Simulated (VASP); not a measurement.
# BN: what each functional gives, and what it costs, part 2 of 8

Wanted: bands and gap of BN from one functional after another. LASPH is on for some levels and off for others; the table marks which. The start is a cell from a database of measured crystal structures.

VASP 6.6.1, plane waves and PAW; the level of theory is named at each step.

So far, least gap on mesh and path (eV): step 2 (bands, level LDA) 4.05.

## 3. Bands with PBEsol

This step: PBEsol; plane waves and PAW (B, N) (VASP 6.6.1).

PBEsol restores the gradient expansion of exchange and is tuned for the cells of solids.

Contents of INCAR:

```
SYSTEM = BN
PREC = Accurate
ENCUT = 520
EDIFF = 1E-06
NELM = 100
ISMEAR = 0
SIGMA = 0.02
LREAL = .FALSE.
ALGO = Normal
GGA = PS
NBANDS = 22
LORBIT = 11
LWAVE = .FALSE.
LCHARG = .FALSE.
KPAR = 8
```

Contents of POSCAR:

```
BN
1.0
    2.5039900000      0.0000000000      0.0000000000
   -1.2519950000      2.1685189508      0.0000000000
    0.0000000000      0.0000000000      6.6612000000
B N
2 2
Direct
    0.3333333333      0.6666666667      0.2500000000
    0.6666666667      0.3333333333      0.7500000000
    0.3333333333      0.6666666667      0.7500000000
    0.6666666667      0.3333333333      0.2500000000
```

Contents of KPOINTS:

```
Automatic mesh
0
Gamma
6 6 2
0 0 0
```

Contents of KPOINTS_OPT:

```
Line mode
16
Line-mode
Reciprocal
  0.00000000   0.00000000   0.00000000 GAMMA
  0.50000000   0.00000000   0.00000000 M

  0.50000000   0.00000000   0.00000000 M
  0.33333333   0.33333333   0.00000000 K

  0.33333333   0.33333333   0.00000000 K
  0.00000000   0.00000000   0.00000000 GAMMA

  0.00000000   0.00000000   0.00000000 GAMMA
  0.00000000   0.00000000   0.50000000 A

  0.00000000   0.00000000   0.50000000 A
  0.50000000   0.00000000   0.50000000 L

  0.50000000   0.00000000   0.50000000 L
  0.33333333   0.33333333   0.50000000 H

  0.33333333   0.33333333   0.50000000 H
  0.00000000   0.00000000   0.50000000 A

  0.50000000   0.00000000   0.50000000 L
  0.50000000   0.00000000   0.00000000 M

  0.33333333   0.33333333   0.00000000 K
  0.33333333   0.33333333   0.50000000 H
```

The projector-augmented-wave data sets are B and N (PBE family, release 64).

Started as:

```
$ mpirun -np 8 vasp_std
```

Numbers of over 12 decimals in the logs are rounded to 6 here.

Log:

```text
[banner, memory and clock lines left out]
running    8 mpi-ranks, on    1 nodes
 distrk:  each k-point on    1 cores,    8 groups
 distr:  one band on    1 cores,    1 groups

 POSCAR found type information on POSCAR B N
 POSCAR found :  2 types and       4 ions
 [... a notice as in an earlier step ...]

 [... a notice as in an earlier step ...]

 LDA part: xc-table for (Slater+PW92), standard interpolation
 POSCAR, INCAR and KPOINTS ok, starting setup
 FFT: planning ... GRIDC
 FFT: planning ... GRID_SOFT
 FFT: planning ... GRID
 WAVECAR not read
 entering main loop
       N       E                     dE             d eps       ncg     rms          rms(c)
DAV:   1     0.412717592529E+02    0.41272E+02   -0.75684E+03   616   0.674E+02
DAV:   2    -0.374660787304E+02   -0.78738E+02   -0.73317E+02   802   0.183E+02
DAV:   3    -0.399888419488E+02   -0.25228E+01   -0.25043E+01   776   0.290E+01
DAV:   6    -0.369363863196E+02    0.30638E+01   -0.23615E+00   698   0.122E+01    0.503E+00
DAV:   7    -0.366401393017E+02    0.29625E+00   -0.45764E-01   706   0.422E+00    0.313E+00
DAV:   8    -0.365567858289E+02    0.83353E-01   -0.14551E-01   716   0.219E+00    0.403E-01
DAV:   9    -0.365543428580E+02    0.24430E-02   -0.62074E-03   658   0.598E-01    0.192E-01
DAV:  10    -0.365549785733E+02   -0.63572E-03   -0.93010E-04   664   0.180E-01    0.314E-02
DAV:  11    -0.365550014476E+02   -0.22874E-04   -0.31899E-05   758   0.393E-02    0.167E-02
DAV:  12    -0.365550228042E+02   -0.21357E-04   -0.22925E-05   670   0.237E-02    0.257E-03
DAV:  13    -0.365550230814E+02   -0.27717E-06   -0.24627E-07   648   0.314E-03
   1 F= -.36555023E+02 E0= -.36555023E+02  d E =-.955818E-51
 Start KPOINTS_OPT (optional k-point list driver)
k-point batch [1-14\144]
       N       E                     dE             ncg
DAV:   1     0.128631165564E+03   -0.42233E+04      616
DAV:   2    -0.100728305006E+04   -0.11359E+04      806
DAV:   3    -0.104634226849E+04   -0.39059E+02      768
DAV:   4    -0.104647139242E+04   -0.12912E+00      664
DAV:   5    -0.104647182538E+04   -0.43296E-03      772
DAV:   6    -0.104647182802E+04   -0.26452E-05      684
DAV:   7    -0.104647182804E+04   -0.20517E-07      632
[...]
k-point batch [141-144\144]
       N       E                     dE             ncg
DAV:   1     0.860425402016E+04   -0.35326E+04      176
DAV:   2     0.833881022166E+04   -0.26544E+03      214
DAV:   3     0.833094597225E+04   -0.78642E+01      224
DAV:   4     0.833091655246E+04   -0.29420E-01      188
DAV:   5     0.833091643403E+04   -0.11843E-03      208
DAV:   6     0.833091643335E+04   -0.67707E-06      204
```

Wall time 12 s (8 MPI ranks of AMD EPYC 7R43, shared host); peak memory 1 GiB.

From OUTCAR (step 3):

```text
 Found     14 irreducible k-points:

   NELECT =      16.0000    total number of electrons

 E-fermi :   2.3710

 k-point     1 :       0.0000    0.0000    0.0000
  band No.  band energies     occupation
    ...
      4      -1.9753      2.00000
      5       0.8642      2.00000
      6       0.8642      2.00000
      7       0.9008      2.00000
      8       0.9008      2.00000
      9       7.2004      0.00000
     10      12.3028      0.00000
     11      13.6824      0.00000
     12      13.6824      0.00000
     13      13.8062      0.00000
    ...

 k-point     2 :       0.1667    0.0000    0.0000
  band No.  band energies     occupation
    ...
      4      -1.3114      2.00000
      5      -1.1169      2.00000
      6      -1.0781      2.00000
      7      -0.0369      2.00000
      8       0.0121      2.00000
      9       8.0989      0.00000
     10      11.8525      0.00000
     11      13.1012      0.00000
     12      13.2592      0.00000
     13      13.6069      0.00000
    ...

  Total        0.1920953      0.1920953      0.1724216      0.0000000      0.0000000      0.0000000
  in kB        8.5090115      8.5090115      7.6375494      0.0000000      0.0000000      0.0000000
  external PRESSURE =       8.2185242 kB  Pullay stress =       0.0000000 kB

 POSITION                                       TOTAL-FORCE (eV/Angst)
 -----------------------------------------------------------------------------------
     -0.00000      1.44568      1.66530         0.000000     -0.000000      0.000000
      1.25200      0.72284      4.99590        -0.000000      0.000000      0.000000
     -0.00000      1.44568      4.99590         0.000000     -0.000000      0.000000
      1.25200      0.72284      1.66530        -0.000000     -0.000000      0.000000
 -----------------------------------------------------------------------------------
    total drift:                               -0.000000      0.000000      0.000000

  FREE ENERGIE OF THE ION-ELECTRON SYSTEM (eV)
  ---------------------------------------------------
  free  energy   TOTEN  =       -36.5550230814 eV

  energy  without entropy=      -36.5550230814  energy(sigma->0) =      -36.55502308

 total charge
# of ion       s       p       d       tot
------------------------------------------
    1        0.742   1.426   0.000   2.169
    2        0.742   1.426   0.000   2.169
    3        1.220   2.788   0.000   4.008
    4        1.220   2.788   0.000   4.008
--------------------------------------------------
tot          3.926   8.428   0.000  12.354

[... 9 parts as in an earlier step ...]

[... 5 further parts left out ...]
```

The PAW data sets were made with PBE, which is usual practice but a small mismatch for other functionals.

This step gave:

| Quantity | Value |
| --- | --- |
| free energy (TOTEN) | -36.56 eV |
| Fermi energy | 2.371 eV |
| pressure | 0.8219 GPa |
| least gap on mesh and path | 4.120 eV |
| least direct gap on mesh and path | 4.562 eV |

The electronic bands at the labelled points (eV, zero at the valence-band top; v1 is the highest filled band, c1 the lowest empty one):

| point | v4 | v3 | v2 | v1 | c1 | c2 | c3 | c4 |
| --- | --- | --- | --- | --- | --- | --- | --- | --- |
| Γ | -1.34 | -1.34 | -1.30 | -1.30 | 5.00 | 10.10 | 11.48 | 11.48 |
| 0.53 of the way | -4.46 | -3.12 | -3.06 | -2.54 | 7.05 | 8.34 | 8.87 | 10.40 |
| M | -4.16 | -4.10 | -1.50 | -0.48 | 4.12 | 5.52 | 9.41 | 9.86 |
| 0.53 of the way | -5.67 | -5.60 | -1.00 | -0.18 | 4.40 | 5.33 | 11.26 | 12.12 |
| K | -7.15 | -7.15 | -0.12 | -0.12 | 4.74 | 4.74 | 10.49 | 13.06 |
| 0.47 of the way | -4.22 | -4.17 | -3.87 | -2.04 | 7.83 | 7.91 | 7.99 | 12.26 |
| Γ | -1.34 | -1.34 | -1.30 | -1.30 | 5.00 | 10.10 | 11.48 | 11.48 |
| 0.47 of the way | -1.33 | -1.33 | -1.31 | -1.31 | 5.62 | 9.30 | 11.50 | 11.50 |
| A | -1.32 | -1.32 | -1.32 | -1.32 | 7.39 | 7.39 | 11.54 | 11.54 |
| 0.47 of the way | -3.96 | -3.96 | -2.80 | -2.80 | 8.08 | 8.08 | 10.37 | 10.37 |
| L | -4.13 | -4.13 | -0.97 | -0.97 | 4.59 | 4.59 | 9.82 | 9.82 |
| 0.47 of the way | -5.34 | -5.34 | -0.64 | -0.64 | 4.66 | 4.66 | 11.59 | 11.59 |
| H | -7.16 | -7.16 | -0.04 | -0.04 | 4.52 | 4.52 | 11.71 | 11.71 |
| 0.47 of the way | -4.20 | -4.20 | -3.02 | -3.02 | 7.60 | 7.60 | 10.75 | 10.75 |
| A | -1.32 | -1.32 | -1.32 | -1.32 | 7.39 | 7.39 | 11.54 | 11.54 |
| jump to L | -4.13 | -4.13 | -0.97 | -0.97 | 4.59 | 4.59 | 9.82 | 9.82 |
| 0.47 of the way | -4.15 | -4.11 | -1.32 | -0.63 | 4.23 | 5.16 | 9.61 | 9.87 |
| M | -4.16 | -4.10 | -1.50 | -0.48 | 4.12 | 5.52 | 9.41 | 9.86 |
| jump to K | -7.15 | -7.15 | -0.12 | -0.12 | 4.74 | 4.74 | 10.49 | 13.06 |
| 0.47 of the way | -7.16 | -7.16 | -0.09 | -0.09 | 4.64 | 4.64 | 10.77 | 13.06 |
| H | -7.16 | -7.16 | -0.04 | -0.04 | 4.52 | 4.52 | 11.71 | 11.71 |

Of the projections kept (B, N), the largest for each band there; the rest of the weight can lie on other orbitals:

| point | v4 | v3 | v2 | v1 | c1 | c2 | c3 | c4 |
| --- | --- | --- | --- | --- | --- | --- | --- | --- |
| Γ | N 0.70 | N 0.70 | N 0.70 | N 0.70 | N 1.00 | N 0.97 | B 0.82 | B 0.82 |
| M | N 0.59 | N 0.59 | N 0.82 | N 0.93 | B 0.99 | B 0.72 | B 0.54 | B 0.72 |
| K | B 0.53 | B 0.53 | N 0.99 | N 0.99 | B 0.94 | B 0.94 | - | N 0.80 |
| Γ | N 0.70 | N 0.70 | N 0.70 | N 0.70 | N 1.00 | N 0.97 | B 0.82 | B 0.82 |
| A | N 0.70 | N 0.70 | N 0.70 | N 0.70 | N 0.96 | N 0.96 | B 0.82 | B 0.82 |
| L | N 0.59 | N 0.59 | N 0.87 | N 0.87 | B 0.85 | B 0.85 | B 0.67 | B 0.67 |

The electronic bands as a text plot (rows in eV, shown from -8.0 to 9.8 only):

```
    9.4 |   +   +++         ++   +        ++               +++
    8.7 |    + +          + +     +
    8.0 |     +            +         ++++             ++++
    7.2 |    +++          +        ++    +           +    +
    6.5 |   +            +  ++                      +
    5.7 |  +   +++++    ++    +   +       +                  +
    5.0 |++     +   +++++      +++         + +++  ++       ++ ++
    4.2 |        +++++                      +   ++         +++  +
    3.5 |
    2.8 |
    2.0 |
    1.3 |
    0.5 |
   -0.2 |        ********                      ****          ****
   -0.9 |       *  ***   *      ***        ****    *       **
   -1.7 |***   ****     ****  ********    *         *    **  *
   -2.4 | *****              **      **  *           *  **
   -3.2 |   ****          * **        ***             ***
   -3.9 |**** *****        * ****      ******         **   ***
   -4.7 |    *     *      * *    **   **     *       * **
   -5.4 |   **      *    *   *     ***  *     *     * *  **
   -6.1 |***  *      *  ****  *****            *   * *
   -6.9 |            ***                 *      *** *         ***
   -7.6 |      *      ****                       * *          ***
         Γ       M    K         Γ  A        L    H        A|LM|KH
```

The gap is 4.12 eV, indirect. Against LDA that is +0.07 eV; the cost is about the same.

## 4. Bands with PBE

This step: PBE; plane waves and PAW (B, N) (VASP 6.6.1).

PBE, the usual starting point, adds the gradient of the density.

Edit INCAR of step 3 so:

```diff
@@ -9,3 +9,3 @@
 ALGO = Normal
-GGA = PS
+GGA = PE
 NBANDS = 22
```

POSCAR is that of step 3.

KPOINTS is that of step 3.

KPOINTS_OPT is that of step 3.

Started as:

```
$ mpirun -np 8 vasp_std
```

Log:

```text
[banner, memory and clock lines left out]
running    8 mpi-ranks, on    1 nodes
[...]
[... a notice as in an earlier step ...]

 LDA part: xc-table for (Slater+PW92), standard interpolation
 POSCAR, INCAR and KPOINTS ok, starting setup
[...]
entering main loop
       N       E                     dE             d eps       ncg     rms          rms(c)
DAV:   1     0.430856522491E+02    0.43086E+02   -0.75887E+03   616   0.674E+02
DAV:   2    -0.361634500283E+02   -0.79249E+02   -0.74032E+02   802   0.184E+02
DAV:   3    -0.387062449186E+02   -0.25428E+01   -0.25243E+01   776   0.292E+01
DAV:   4    -0.387179013086E+02   -0.11656E-01   -0.11656E-01   706   0.220E+00
[...]
DAV:  11    -0.351470867583E+02   -0.38444E-04   -0.47705E-05   762   0.502E-02    0.198E-02
DAV:  12    -0.351471138102E+02   -0.27052E-04   -0.30747E-05   646   0.286E-02    0.328E-03
DAV:  13    -0.351471142969E+02   -0.48668E-06   -0.39798E-07   678   0.377E-03
   1 F= -.35147114E+02 E0= -.35147114E+02  d E =-.476852E-12
 Start KPOINTS_OPT (optional k-point list driver)
k-point batch [1-14\144]
       N       E                     dE             ncg
DAV:   1     0.153612343022E+03   -0.41983E+04      616
DAV:   2    -0.990511482489E+03   -0.11441E+04      814
DAV:   3    -0.102949718220E+04   -0.38986E+02      768
DAV:   4    -0.102962860393E+04   -0.13142E+00      670
DAV:   5    -0.102962906784E+04   -0.46392E-03      764
DAV:   6    -0.102962907082E+04   -0.29746E-05      684
DAV:   7    -0.102962907084E+04   -0.22984E-07      646
[...]
k-point batch [141-144\144]
       N       E                     dE             ncg
DAV:   1     0.861037006215E+04   -0.35265E+04      176
DAV:   2     0.834330526406E+04   -0.26706E+03      214
DAV:   3     0.833541899225E+04   -0.78863E+01      224
DAV:   4     0.833538887425E+04   -0.30118E-01      188
DAV:   5     0.833538874965E+04   -0.12459E-03      208
DAV:   6     0.833538874892E+04   -0.72849E-06      204
```

The job ended after 13 s (8 MPI ranks; peak memory 1 GiB; 91 s of CPU time).

OUTCAR, selected parts (step 4):

```text
  Total        0.8647834      0.8647834      0.6238508      0.0000000      0.0000000      0.0000000
  in kB       38.3062520     38.3062520     27.6339558      0.0000000      0.0000000      0.0000000
  external PRESSURE =      34.7488199 kB  Pullay stress =       0.0000000 kB

 POSITION                                       TOTAL-FORCE (eV/Angst)
 -----------------------------------------------------------------------------------
     -0.00000      1.44568      1.66530        -0.000000     -0.000000      0.000000
      1.25200      0.72284      4.99590         0.000000      0.000000      0.000000
     -0.00000      1.44568      4.99590        -0.000000     -0.000000      0.000000
      1.25200      0.72284      1.66530        -0.000000      0.000000      0.000000
 -----------------------------------------------------------------------------------
    total drift:                               -0.000000      0.000000      0.000000

  FREE ENERGIE OF THE ION-ELECTRON SYSTEM (eV)
  ---------------------------------------------------
  free  energy   TOTEN  =       -35.1471142969 eV

  energy  without entropy=      -35.1471142969  energy(sigma->0) =      -35.14711430

[... 2 parts as in an earlier step ...]

[... 1 further part left out ...]
[key lines of the parts left out:]
E-fermi :   2.3381
```

At this level the cell is under a pressure of 3.5 GPa, so at these settings it is away from equilibrium.

Electronic bands along the path, in eV, zero at the valence-band top; v1 is the highest filled band, c1 the lowest empty one:

| point | v4 | v3 | v2 | v1 | c1 | c2 | c3 | c4 |
| --- | --- | --- | --- | --- | --- | --- | --- | --- |
| Γ | -1.36 | -1.36 | -1.33 | -1.33 | 5.20 | 10.24 | 11.52 | 11.52 |
| 0.53 of the way | -4.39 | -3.13 | -3.07 | -2.52 | 7.25 | 8.42 | 8.92 | 10.47 |
| M | -4.17 | -4.11 | -1.47 | -0.48 | 4.24 | 5.59 | 9.50 | 9.93 |
| 0.53 of the way | -5.68 | -5.60 | -0.98 | -0.18 | 4.49 | 5.38 | 11.38 | 12.20 |
| K | -7.18 | -7.18 | -0.12 | -0.12 | 4.80 | 4.80 | 10.76 | 13.18 |
| 0.47 of the way | -4.23 | -4.17 | -3.81 | -2.03 | 7.96 | 8.04 | 8.05 | 12.36 |
| Γ | -1.36 | -1.36 | -1.33 | -1.33 | 5.20 | 10.24 | 11.52 | 11.52 |
| 0.47 of the way | -1.36 | -1.36 | -1.33 | -1.33 | 5.81 | 9.45 | 11.53 | 11.53 |
| A | -1.35 | -1.35 | -1.35 | -1.35 | 7.55 | 7.55 | 11.58 | 11.58 |
| 0.47 of the way | -3.91 | -3.91 | -2.82 | -2.82 | 8.22 | 8.22 | 10.43 | 10.43 |
| L | -4.14 | -4.14 | -0.96 | -0.96 | 4.69 | 4.69 | 9.88 | 9.88 |
| 0.47 of the way | -5.35 | -5.35 | -0.63 | -0.63 | 4.75 | 4.75 | 11.66 | 11.66 |
| H | -7.19 | -7.19 | -0.04 | -0.04 | 4.60 | 4.60 | 11.98 | 11.98 |
| 0.47 of the way | -4.21 | -4.21 | -2.98 | -2.98 | 7.68 | 7.68 | 10.89 | 10.89 |
| A | -1.35 | -1.35 | -1.35 | -1.35 | 7.55 | 7.55 | 11.58 | 11.58 |
| jump to L | -4.14 | -4.14 | -0.96 | -0.96 | 4.69 | 4.69 | 9.88 | 9.88 |
| 0.47 of the way | -4.16 | -4.12 | -1.30 | -0.63 | 4.34 | 5.24 | 9.68 | 9.93 |
| M | -4.17 | -4.11 | -1.47 | -0.48 | 4.24 | 5.59 | 9.50 | 9.93 |
| jump to K | -7.18 | -7.18 | -0.12 | -0.12 | 4.80 | 4.80 | 10.76 | 13.18 |
| 0.47 of the way | -7.18 | -7.18 | -0.08 | -0.08 | 4.71 | 4.71 | 11.04 | 13.32 |
| H | -7.19 | -7.19 | -0.04 | -0.04 | 4.60 | 4.60 | 11.98 | 11.98 |

Of the projections kept (B, N), the largest for each band there; the rest of the weight can lie on other orbitals:

| point | v4 | v3 | v2 | v1 | c1 | c2 | c3 | c4 |
| --- | --- | --- | --- | --- | --- | --- | --- | --- |
| Γ | N 0.70 | N 0.70 | N 0.70 | N 0.70 | N 0.99 | N 0.96 | B 0.82 | B 0.82 |
| M | N 0.59 | N 0.59 | N 0.82 | N 0.92 | B 0.98 | B 0.73 | B 0.54 | B 0.72 |
| K | B 0.53 | B 0.53 | N 0.99 | N 0.99 | B 0.95 | B 0.95 | - | N 0.80 |
| Γ | N 0.70 | N 0.70 | N 0.70 | N 0.70 | N 0.99 | N 0.96 | B 0.82 | B 0.82 |
| A | N 0.70 | N 0.70 | N 0.70 | N 0.70 | N 0.96 | N 0.96 | B 0.82 | B 0.82 |
| L | N 0.59 | N 0.59 | N 0.87 | N 0.87 | B 0.85 | B 0.85 | B 0.67 | B 0.67 |

The electronic bands as a text plot (rows in eV, shown from -8.0 to 9.9 only):

```
    9.5 |   +   +++         ++             +               +++
    8.8 |    + +          +       +
    8.0 |     +            +        +++++             ++++
    7.3 |    + +          +        +     +           +    +
    6.5 |   +            +  ++    +                 +
    5.8 | ++   +++++    ++    ++          +                  +
    5.0 |+      +   +++++       ++         +++++  ++       ++ ++
    4.3 |        +++++                          ++         +++  +
    3.5 |
    2.8 |
    2.1 |
    1.3 |
    0.6 |
   -0.2 |        ********                      ****          ****
   -0.9 |       *  ***   *                 ****    *       **
   -1.7 |***   ****     ****  ********    *         *    **  *
   -2.4 | *****              **      **  *           *  **
   -3.2 |   ****          * **        ***             ***
   -3.9 |**** *****        * *****     ******         **   ***
   -4.6 |    *    **      * *     *   **     *       * ***
   -5.4 |   **      *    *   *     ***  *     *     * *   *
   -6.1 |***  *      *  ** *  *****            *   *
   -6.9 |            ***  *              *      *** **        ***
   -7.6 |      *      ****                       ***          ***
         Γ       M    K         Γ  A        L    H        A|LM|KH
```

The gap is 4.23 eV, indirect. Against LDA that is +0.19 eV; the cost is about the same.

(Part 2 of 8 ends here.)

[Lines on the potential files, build, host, timing and source positions are cut from VASP's logs without a mark.]

[Logs are printed without paths, hosts, clocks, repeated set-up lines and the standing remarks that a program may print on its own settings, such as how far it seeks lower states.]

[Hosts, paths, dates, database ids (printed as entryN), source tags and the programs' standing remarks are cut or masked in the printed files.]

[A measured line is paired with the nearest computed mode of its activity, which favours agreement.]

[In band tables of VASP the shares of atoms and orbitals are scaled to a sum of 1 inside the atoms' spheres.]
